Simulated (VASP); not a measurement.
# InSe with r2SCAN: from relaxation to properties

What structure and properties does r2SCAN give InSe, and how near are they to the measured ones? The steps: relaxing cell and atoms (r2SCAN), second relaxation, single point with fields (r2SCAN), bands along the symmetry lines (r2SCAN), density of states (r2SCAN), vibrations at Γ (r2SCAN), electric field gradients (r2SCAN) and optical spectrum (r2SCAN). The start is a cell from a database of measured crystal structures.

Calculated with VASP 6.6.1; r2SCAN; plane waves and PAW (In_d, Se).

**What experiment says.**

For InSe, beta polytype, hexagonal (single crystal grown by modified Bridgman-Stockbarger method), “Indium selenide: an insight into electronic band structure and surface excitations” (2017, pmc:5469805) gives, by X-ray diffraction: lattice constant a (a = b) 4.005 ± 0.004 Å; lattice constant c 16.66 ± 0.004 Å.

The database entry behind the starting cell differs from later determinations by our own check (c about 1.7 % long), so it need not match the best structure at ambient conditions.

### 1. The structure

Before any relaxation, the start is as follows. Symmetry: P6_3/mmc, No. 194, hexagonal system. Conventional cell: a = 4.050 Å, b = 4.050 Å, c = 16.930 Å, α = 90.00°, β = 90.00°, γ = 120.00°. In has 3 Se at 2.52 Å nearest. Se has 3 In at 2.52 Å nearest. Farther neighbours and most contacts between anions are not listed.

As a file:

```
In Se
1.0
     4.05000    0.00000    0.00000
    -2.02500    3.50740    0.00000
     0.00000    0.00000   16.93000
In Se
4 4
Direct
  0.33333 0.66667 0.15700
  0.66667 0.33333 0.65700
  0.33333 0.66667 0.34300
  0.66667 0.33333 0.84300
  0.33333 0.66667 0.60200
  0.66667 0.33333 0.10200
  0.33333 0.66667 0.89800
  0.66667 0.33333 0.39800
```

### 2. Relaxing cell and atoms (r2SCAN)

Properties are meant for the cell that this level of theory prefers, so cell and atoms are relaxed first (ISIF = 3) until forces and stress are small; EDIFFG sets the threshold. r2SCAN adds the kinetic-energy density, costs more than a GGA and is run with LASPH.

INCAR reads:

```
SYSTEM = InSe
PREC = Accurate
ENCUT = 400
EDIFF = 1E-06
NELM = 100
ISMEAR = 0
SIGMA = 0.05
LREAL = .FALSE.
ALGO = Normal
METAGGA = R2SCAN
LASPH = .TRUE.
NBANDS = 47
LORBIT = 11
LWAVE = .FALSE.
LCHARG = .FALSE.
KPAR = 4
IBRION = 2
NSW = 60
ISIF = 3
EDIFFG = -0.01
```

POSCAR reads:

```
InSe
1.0
    4.0500000000      0.0000000000      0.0000000000
   -2.0250000000      3.5074028853      0.0000000000
    0.0000000000      0.0000000000     16.9300000000
In Se
4 4
Direct
    0.3333333333      0.6666666667      0.1570000000
    0.6666666667      0.3333333333      0.6570000000
    0.3333333333      0.6666666667      0.3430000000
    0.6666666667      0.3333333333      0.8430000000
    0.3333333333      0.6666666667      0.6020000000
    0.6666666667      0.3333333333      0.1020000000
    0.3333333333      0.6666666667      0.8980000000
    0.6666666667      0.3333333333      0.3980000000
```

KPOINTS reads:

```
Automatic mesh
0
Gamma
6 6 2
0 0 0
```

PAW data sets: In_d and Se (PBE family, release 64).

Command:

```bash
$ mpirun -np 4 vasp_std
```

What it wrote:

```text
[banner, memory and clock lines left out]
running    4 mpi-ranks, on    1 nodes
 distrk:  each k-point on    1 cores,    4 groups
 distr:  one band on    1 cores,    1 groups

 POSCAR found type information on POSCAR InSe
 POSCAR found :  2 types and       8 ions
|                                                                             |
|               ----> ADVICE to this user running VASP <----                  |
|                                                                             |
|     You enforced a specific xc type in the INCAR file but a different       |
|     [... a line on the potential file left out ...]
|     I HOPE YOU KNOW WHAT YOU ARE DOING!                                     |
|                                                                             |

 LDA part: xc-table for (None), standard interpolation
 POSCAR, INCAR and KPOINTS ok, starting setup
 FFT: planning ... GRIDC
 FFT: planning ... GRID_SOFT
 FFT: planning ... GRID
 WAVECAR not read
 entering main loop
       N       E                     dE             d eps       ncg     rms          rms(c)
DAV:   1     0.604357942982E+03    0.60436E+03   -0.30327E+04  1316   0.153E+03
DAV:   2    -0.559291535120E+02   -0.66029E+03   -0.64109E+03  1324   0.425E+02
DAV:   3    -0.159304336446E+03   -0.10338E+03   -0.10088E+03  1618   0.190E+02
DAV:   4    -0.165662348536E+03   -0.63580E+01   -0.63213E+01  1576   0.473E+01
DAV:   5    -0.165924053467E+03   -0.26170E+00   -0.26160E+00  1755   0.918E+00    0.154E+01
DAV:   6    -0.151191935235E+03    0.14732E+02   -0.66053E+00  1729   0.401E+01    0.761E+00
DAV:   7    -0.151193411417E+03   -0.14762E-02   -0.18546E+00  1587   0.638E+00    0.379E+00
DAV:   8    -0.151234647358E+03   -0.41236E-01   -0.11473E-01  1900   0.263E+00    0.102E+00
DAV:   9    -0.151226083472E+03    0.85639E-02   -0.33398E-02  1547   0.101E+00    0.257E-01
DAV:  10    -0.151226967607E+03   -0.88414E-03   -0.58093E-03  1851   0.473E-01    0.183E-01
DAV:  11    -0.151227172334E+03   -0.20473E-03   -0.10270E-03  1826   0.172E-01    0.136E-01
DAV:  12    -0.151227143307E+03    0.29026E-04   -0.31065E-04  1463   0.113E-01    0.489E-02
DAV:  13    -0.151227141363E+03    0.19447E-05   -0.55108E-05  1872   0.319E-02    0.172E-02
DAV:  14    -0.151227139211E+03    0.21515E-05   -0.38807E-06  1424   0.168E-02    0.318E-02
DAV:  15    -0.151227142689E+03   -0.34773E-05   -0.72870E-06  1233   0.211E-02    0.159E-02
DAV:  16    -0.151227142357E+03    0.33143E-06   -0.57931E-07   903   0.467E-03
   1 F= -.15122714E+03 E0= -.15122670E+03  d E =-.151227E+03
 curvature:   0.00 expect dE= 0.000E+00 dE for cont linesearch  0.000E+00
 trial: gam= 0.00000 g(F)=  0.231E+01 g(S)=  0.203E+01 ort = 0.000E+00 (trialstep = 0.100E+01)
 search vector abs. value=  0.434E+01
 bond charge predicted
       N       E                     dE             d eps       ncg     rms          rms(c)
DAV:   1    -0.160386232193E+03   -0.91591E+01   -0.13470E+03  1694   0.459E+02    0.242E+01
DAV:   2    -0.154632671533E+03    0.57536E+01   -0.81918E+01  1650   0.812E+01    0.101E+01
DAV:   3    -0.152254395856E+03    0.23783E+01   -0.10628E+01  1762   0.333E+01    0.294E+00
DAV:   4    -0.152188627615E+03    0.65768E-01   -0.70137E-01  1748   0.523E+00    0.218E+00
DAV:   5    -0.152155838190E+03    0.32789E-01   -0.54393E-02  1894   0.139E+00    0.159E+00
DAV:   6    -0.152151754456E+03    0.40837E-02   -0.18510E-02  1610   0.743E-01    0.628E-01
DAV:   7    -0.152151256772E+03    0.49768E-03   -0.52879E-03  1738   0.783E-01    0.367E-01
DAV:   8    -0.152151513062E+03   -0.25629E-03   -0.17113E-03  1863   0.247E-01    0.104E-01
DAV:   9    -0.152151481716E+03    0.31345E-04   -0.22946E-04  1606   0.111E-01    0.965E-02
DAV:  10    -0.152151488083E+03   -0.63667E-05   -0.27049E-05  1978   0.254E-02    0.106E-01
DAV:  11    -0.152151486391E+03    0.16922E-05   -0.96888E-06  1235   0.151E-02    0.413E-02
DAV:  12    -0.152151482906E+03    0.34846E-05   -0.25901E-06  1091   0.921E-03    0.173E-02
DAV:  13    -0.152151483259E+03   -0.35244E-06   -0.92444E-07   863   0.894E-03
   2 F= -.15215148E+03 E0= -.15215148E+03  d E =-.924341E+00
[... from here on, the cycles between the ionic steps are left out ...]
   3 F= -.15249698E+03 E0= -.15249695E+03  d E =-.126984E+01
   4 F= -.15277590E+03 E0= -.15277578E+03  d E =-.278917E+00
   5 F= -.15282482E+03 E0= -.15282482E+03  d E =-.327837E+00
   6 F= -.15291177E+03 E0= -.15291177E+03  d E =-.869520E-01
   7 F= -.15292219E+03 E0= -.15292219E+03  d E =-.973738E-01
   8 F= -.15293463E+03 E0= -.15293463E+03  d E =-.124391E-01
   9 F= -.15294182E+03 E0= -.15294182E+03  d E =-.196275E-01
  10 F= -.15294181E+03 E0= -.15294181E+03  d E =-.196239E-01
  11 F= -.15294220E+03 E0= -.15294220E+03  d E =-.388214E-03
  12 F= -.15294223E+03 E0= -.15294223E+03  d E =-.418223E-03
  13 F= -.15294229E+03 E0= -.15294229E+03  d E =-.480804E-03
  14 F= -.15294257E+03 E0= -.15294257E+03  d E =-.279266E-03
  15 F= -.15294330E+03 E0= -.15294330E+03  d E =-.100330E-02
  16 F= -.15294425E+03 E0= -.15294425E+03  d E =-.195286E-02
  17 F= -.15294414E+03 E0= -.15294414E+03  d E =-.184753E-02
  18 F= -.15294452E+03 E0= -.15294452E+03  d E =-.222607E-02
  19 F= -.15294490E+03 E0= -.15294490E+03  d E =-.377269E-03
  20 F= -.15294536E+03 E0= -.15294536E+03  d E =-.837775E-03
 curvature:  -3.05 expect dE=-0.374E-03 dE for cont linesearch -0.147E-06
 trial: gam= 0.10921 g(F)=  0.147E-04 g(S)=  0.108E-03 ort =-0.229E-04 (trialstep = 0.381E+00)
 search vector abs. value=  0.247E-03
 bond charge predicted
       N       E                     dE             d eps       ncg     rms          rms(c)
DAV:   1    -0.152945447962E+03   -0.89967E-04   -0.36380E-03  1387   0.310E-01    0.509E-02
DAV:   2    -0.152945415522E+03    0.32441E-04   -0.19427E-04  1853   0.135E-01    0.275E-02
DAV:   3    -0.152945396619E+03    0.18903E-04   -0.18380E-05  1489   0.347E-02    0.141E-02
DAV:   4    -0.152945392164E+03    0.44553E-05   -0.14050E-05  1802   0.251E-02    0.550E-03
DAV:   5    -0.152945392177E+03   -0.13452E-07   -0.30156E-06  1107   0.130E-02
  21 F= -.15294539E+03 E0= -.15294539E+03  d E =-.346571E-04
 trial-energy change:   -0.000035  1 .order   -0.000036   -0.000046   -0.000027
 step:   0.9400(harm=  0.9400)  dis= 0.00083  next Energy=  -152.945414 (dE=-0.564E-04)
 reached required accuracy - stopping structural energy minimisation
```

Elapsed: 21 min, on 4 MPI ranks of Intel Xeon 6975P-C (Granite Rapids), shared host; peak memory 1.4 GiB; 69 min of CPU time.

The logs omit lines about the potential files and the build; timing stands in the text.

OUTCAR, selected parts (step 2):

```text
ion  position               nearest neighbor table
   1  0.333  0.667  0.157-   6 2.52   6 2.52   6 2.52   3 3.15
   2  0.667  0.333  0.657-   5 2.52   5 2.52   5 2.52   4 3.15
   3  0.333  0.667  0.343-   8 2.52   8 2.52   8 2.52   1 3.15
   4  0.667  0.333  0.843-   7 2.52   7 2.52   7 2.52   2 3.15
   5  0.333  0.667  0.602-   2 2.52   2 2.52   2 2.52
   6  0.667  0.333  0.102-   1 2.52   1 2.52   1 2.52
   7  0.333  0.667  0.898-   4 2.52   4 2.52   4 2.52
   8  0.667  0.333  0.398-   3 2.52   3 2.52   3 2.52

  LATTYP: Found a hexagonal cell.
 ALAT       =     4.0500000000
 C/A-ratio  =     4.1802469136

 Subroutine GETGRP returns: Found 24 space group operations
 (whereof 12 operations were pure point group operations)

The static configuration has the point symmetry D_3d.
 The point group associated with its full space group is D_6h.

 Found     14 irreducible k-points:

   k-points           NKPTS =     14   k-points in BZ     NKDIM =     14   number of bands    NBANDS=     47

   dimension x,y,z NGX =    28 NGY =   28 NGZ =  112
   dimension x,y,z NGXF=    56 NGYF=   56 NGZF=  224

   ENCUT  =  400.0 eV  29.40 Ry    5.42 a.u.   6.60  6.60 27.61*2*pi/ulx,y,z

   NELECT =      76.0000    total number of electrons

 k-points in reciprocal lattice and weights: Automatic mesh
   0.00000000  0.00000000  0.00000000       0.014
   0.16666667  0.00000000  0.00000000       0.083
   0.33333333 -0.00000000  0.00000000       0.083
   0.50000000 -0.00000000  0.00000000       0.042
   0.16666667  0.16666667  0.00000000       0.083
   0.33333333  0.16666667  0.00000000       0.167
   0.33333333  0.33333333  0.00000000       0.028
   0.00000000  0.00000000  0.50000000       0.014
   0.16666667  0.00000000  0.50000000       0.083
[...]
0.33333333  0.16666667  0.50000000       0.167
   0.33333333  0.33333333  0.50000000       0.028

 average (electrostatic) potential at core
       1-103.2837       2-103.2837       3-103.2837       4-103.2837       5 -58.9355
       6 -58.9355       7 -58.9355       8 -58.9355

 E-fermi :   3.5720

 k-point     1 :       0.0000    0.0000    0.0000
  band No.  band energies     occupation
    ...
     34       2.0847      2.00000
     35       2.0847      2.00000
     36       2.1655      2.00000
     37       2.1655      2.00000
     38       3.3170      2.00000
     39       4.2130      0.00000
     40       5.2030      0.00000
     41       5.8836      0.00000
     42       5.9085      0.00000
     43       7.9381      0.00000
    ...

 k-point     2 :       0.1667    0.0000    0.0000
  band No.  band energies     occupation
    ...
     34       1.7584      2.00000
     35       1.7868      2.00000
     36       1.9051      2.00000
     37       2.4107      2.00000
     38       3.1093      2.00000
     39       5.3578      0.00000
     40       5.7849      0.00000
     41       6.3669      0.00000
     42       6.6131      0.00000
     43       7.3445      0.00000
    ...

 k-point     3 :       0.3333   -0.0000    0.0000
  band No.  band energies     occupation
    ...
     34       1.2722      2.00000
     35       1.3182      2.00000
     36       1.4454      2.00000
     37       2.2647      2.00000
     38       2.3592      2.00000
     39       5.2129      0.00000
     40       5.4507      0.00000
     41       5.7527      0.00000
     42       5.7753      0.00000
     43       7.3994      0.00000
    ...

  Total       -0.0501798     -0.0501798      0.0409214      0.0000000      0.0000000      0.0000000
  in kB       -0.3272949     -0.3272949      0.2669073      0.0000000      0.0000000      0.0000000
  external PRESSURE =      -0.1292275 kB  Pullay stress =       0.0000000 kB

  energy-cutoff  :      400.00
  volume of cell :      245.64
      direct lattice vectors                 reciprocal lattice vectors
     4.045673316  0.000000000 -0.000000000     0.247177644  0.142708079  0.000000000
    -2.022836658  3.503655867  0.000000000    -0.000000000  0.285416159  0.000000000
     0.000000000 -0.000000000 17.329595190     0.000000000 -0.000000000  0.057704752

 POSITION                                       TOTAL-FORCE (eV/Angst)
 -----------------------------------------------------------------------------------
     -0.00000      2.33577      2.93374        -0.000000      0.000000     -0.001061
      2.02284      1.16789     11.59854         0.000000     -0.000000     -0.001061
     -0.00000      2.33577      5.73106        -0.000000      0.000000      0.001061
      2.02284      1.16789     14.39585         0.000000     -0.000000      0.001061
     -0.00000      2.33577     10.34022        -0.000000     -0.000000     -0.002174
      2.02284      1.16789      1.67542         0.000000      0.000000     -0.002174
     -0.00000      2.33577     15.65417        -0.000000     -0.000000      0.002174
      2.02284      1.16789      6.98937         0.000000      0.000000      0.002174
 -----------------------------------------------------------------------------------
    total drift:                               -0.000000      0.000000      0.000000

  FREE ENERGIE OF THE ION-ELECTRON SYSTEM (eV)
  ---------------------------------------------------
  free  energy   TOTEN  =      -152.9453921772 eV

  energy  without entropy=     -152.9453921772  energy(sigma->0) =     -152.94539218

 reached required accuracy - stopping structural energy minimisation

 total charge
# of ion       s       p       d       tot
------------------------------------------
    1        0.848   0.689   9.884  11.420
    2        0.848   0.689   9.884  11.420
    3        0.848   0.689   9.884  11.420
    4        0.848   0.689   9.884  11.420
    5        1.466   2.387   0.022   3.874
    6        1.466   2.387   0.022   3.874
    7        1.466   2.387   0.022   3.874
    8        1.466   2.387   0.022   3.874
--------------------------------------------------
tot          9.254  12.301  39.624  61.178

[... 3 further parts left out ...]
```

The gap is read on the k-mesh alone, so it is an upper bound where the band edges lie off the mesh. The bonds form layers, held to each other by dispersion, which r2SCAN holds only at short range, so the spacing between them may come out too wide. The PAW data sets were made with PBE, which is usual practice but a small mismatch for other functionals. The run keeps the 24 symmetry operations of its start, so it cannot find a distortion of lower symmetry.

Step by step:

| step | energy less that of the first step (eV) | largest force (eV/Å) | pressure (GPa) | volume (Å³) |
| --- | --- | --- | --- | --- |
| 1 | 0.0000 | 2.8853 | 5.94 | 240.49 |
| 2 | -0.9243 | 0.4199 | -4.84 | 280.93 |
| 3 | -1.2698 | 0.8925 | -2.17 | 265.54 |
| 4 | -1.5488 | 0.3311 | -1.12 | 253.63 |
| 5 | -1.5977 | 0.1652 | -0.25 | 246.82 |
| 6 | -1.6846 | 0.1899 | 0.56 | 241.91 |
| 7 | -1.6950 | 0.2027 | 1.00 | 239.44 |
| 8 | -1.7075 | 0.1679 | -0.53 | 244.73 |
| 9 | -1.7147 | 0.0404 | 0.02 | 242.74 |
| 10 | -1.7147 | 0.0431 | 0.04 | 242.67 |
| 11 | -1.7151 | 0.0295 | 0.03 | 242.82 |
| 12 | -1.7151 | 0.0362 | 0.01 | 243.03 |
| 13 | -1.7152 | 0.0335 | 0.00 | 242.94 |
| 14 | -1.7154 | 0.0296 | 0.02 | 243.01 |
| 15 | -1.7162 | 0.0176 | 0.05 | 243.23 |
| 16 | -1.7171 | 0.0061 | 0.11 | 243.67 |
| 17 | -1.7170 | 0.0489 | 0.26 | 244.53 |
| 18 | -1.7174 | 0.0246 | 0.19 | 244.06 |
| 19 | -1.7178 | 0.0192 | 0.13 | 244.46 |
| 20 | -1.7182 | 0.0087 | -0.03 | 245.65 |
| 21 | -1.7183 | 0.0022 | -0.01 | 245.64 |

| conventional cell, symmetrised | before | after | change |
| --- | --- | --- | --- |
| a (Å) | 4.050 | 4.046 | -0.1 % |
| b (Å) | 4.050 | 4.046 | -0.1 % |
| c (Å) | 16.930 | 17.330 | +2.4 % |
| volume (Å³/atom) | 30.06 | 30.71 | +2.1 % |

The atoms that moved most (Å, as changes of fractional coordinates times the final cell):

| atom | dx | dy | dz | length |
| --- | --- | --- | --- | --- |
| In3 | 0.000 | 0.000 | -0.213 | 0.213 |
| In1 | 0.000 | 0.000 | 0.213 | 0.213 |
| In2 | 0.000 | 0.000 | 0.213 | 0.213 |
| In4 | 0.000 | 0.000 | -0.213 | 0.213 |
| Se8 | 0.000 | 0.000 | 0.092 | 0.092 |
| Se6 | 0.000 | 0.000 | -0.092 | 0.092 |
| Se7 | 0.000 | 0.000 | 0.092 | 0.092 |
| Se5 | 0.000 | 0.000 | -0.092 | 0.092 |

Final coordinates:

```cif
data_structure
_symmetry_space_group_name_H-M 'P 1'
_symmetry_Int_Tables_number 1
_cell_length_a 4.0457
_cell_length_b 4.0457
_cell_length_c 17.3296
_cell_angle_alpha 90.000
_cell_angle_beta 90.000
_cell_angle_gamma 120.000
_cell_volume 245.64
loop_
_atom_site_label
_atom_site_type_symbol
_atom_site_fract_x
_atom_site_fract_y
_atom_site_fract_z
_atom_site_occupancy
In1 In 0.33333 0.66667 0.16929 1
In2 In 0.66667 0.33333 0.66929 1
In3 In 0.33333 0.66667 0.33071 1
In4 In 0.66667 0.33333 0.83071 1
Se5 Se 0.33333 0.66667 0.59668 1
Se6 Se 0.66667 0.33333 0.09668 1
Se7 Se 0.33333 0.66667 0.90332 1
Se8 Se 0.66667 0.33333 0.40332 1
```

This step gave:

| Quantity | Value |
| --- | --- |
| electrons | 76 |
| bands | 47 |
| irreducible k-points | 14 |
| symmetry operations | 24 |
| free energy (TOTEN) | -152.9454 eV |
| Fermi energy | 3.572 eV |
| pressure | -0.01292 GPa |
| metallic | no |
| valence top at k | 0, 0, 0 |
| conduction bottom at k | 0, 0, 0 |
| least direct gap at k | 0, 0, 0 |
| SCF cycles over all ionic steps | 172 |
| gap on the k-mesh | 0.8960 eV |
| least direct gap on the k-mesh | 0.8960 eV |

It ends with a largest force of 0.002 eV/Å and a pressure of -0.01 GPa. The volume lies +2.1 % from that of the database's start.

(Continued in part 2 of 5.)

[Lines on the potential files, build, host, timing and source positions are cut from VASP's logs without a mark.]

[Logs are printed without paths, hosts, clocks, repeated set-up lines and the standing remarks that a program may print on its own settings, such as how far it seeks lower states.]

[Hosts, paths, dates, database ids (printed as entryN), source tags and the programs' standing remarks are cut or masked in the printed files.]

[A measured line is paired with the nearest computed mode of its activity, which favours agreement.]

[In band tables of VASP the shares of atoms and orbitals are scaled to a sum of 1 inside the atoms' spheres.]
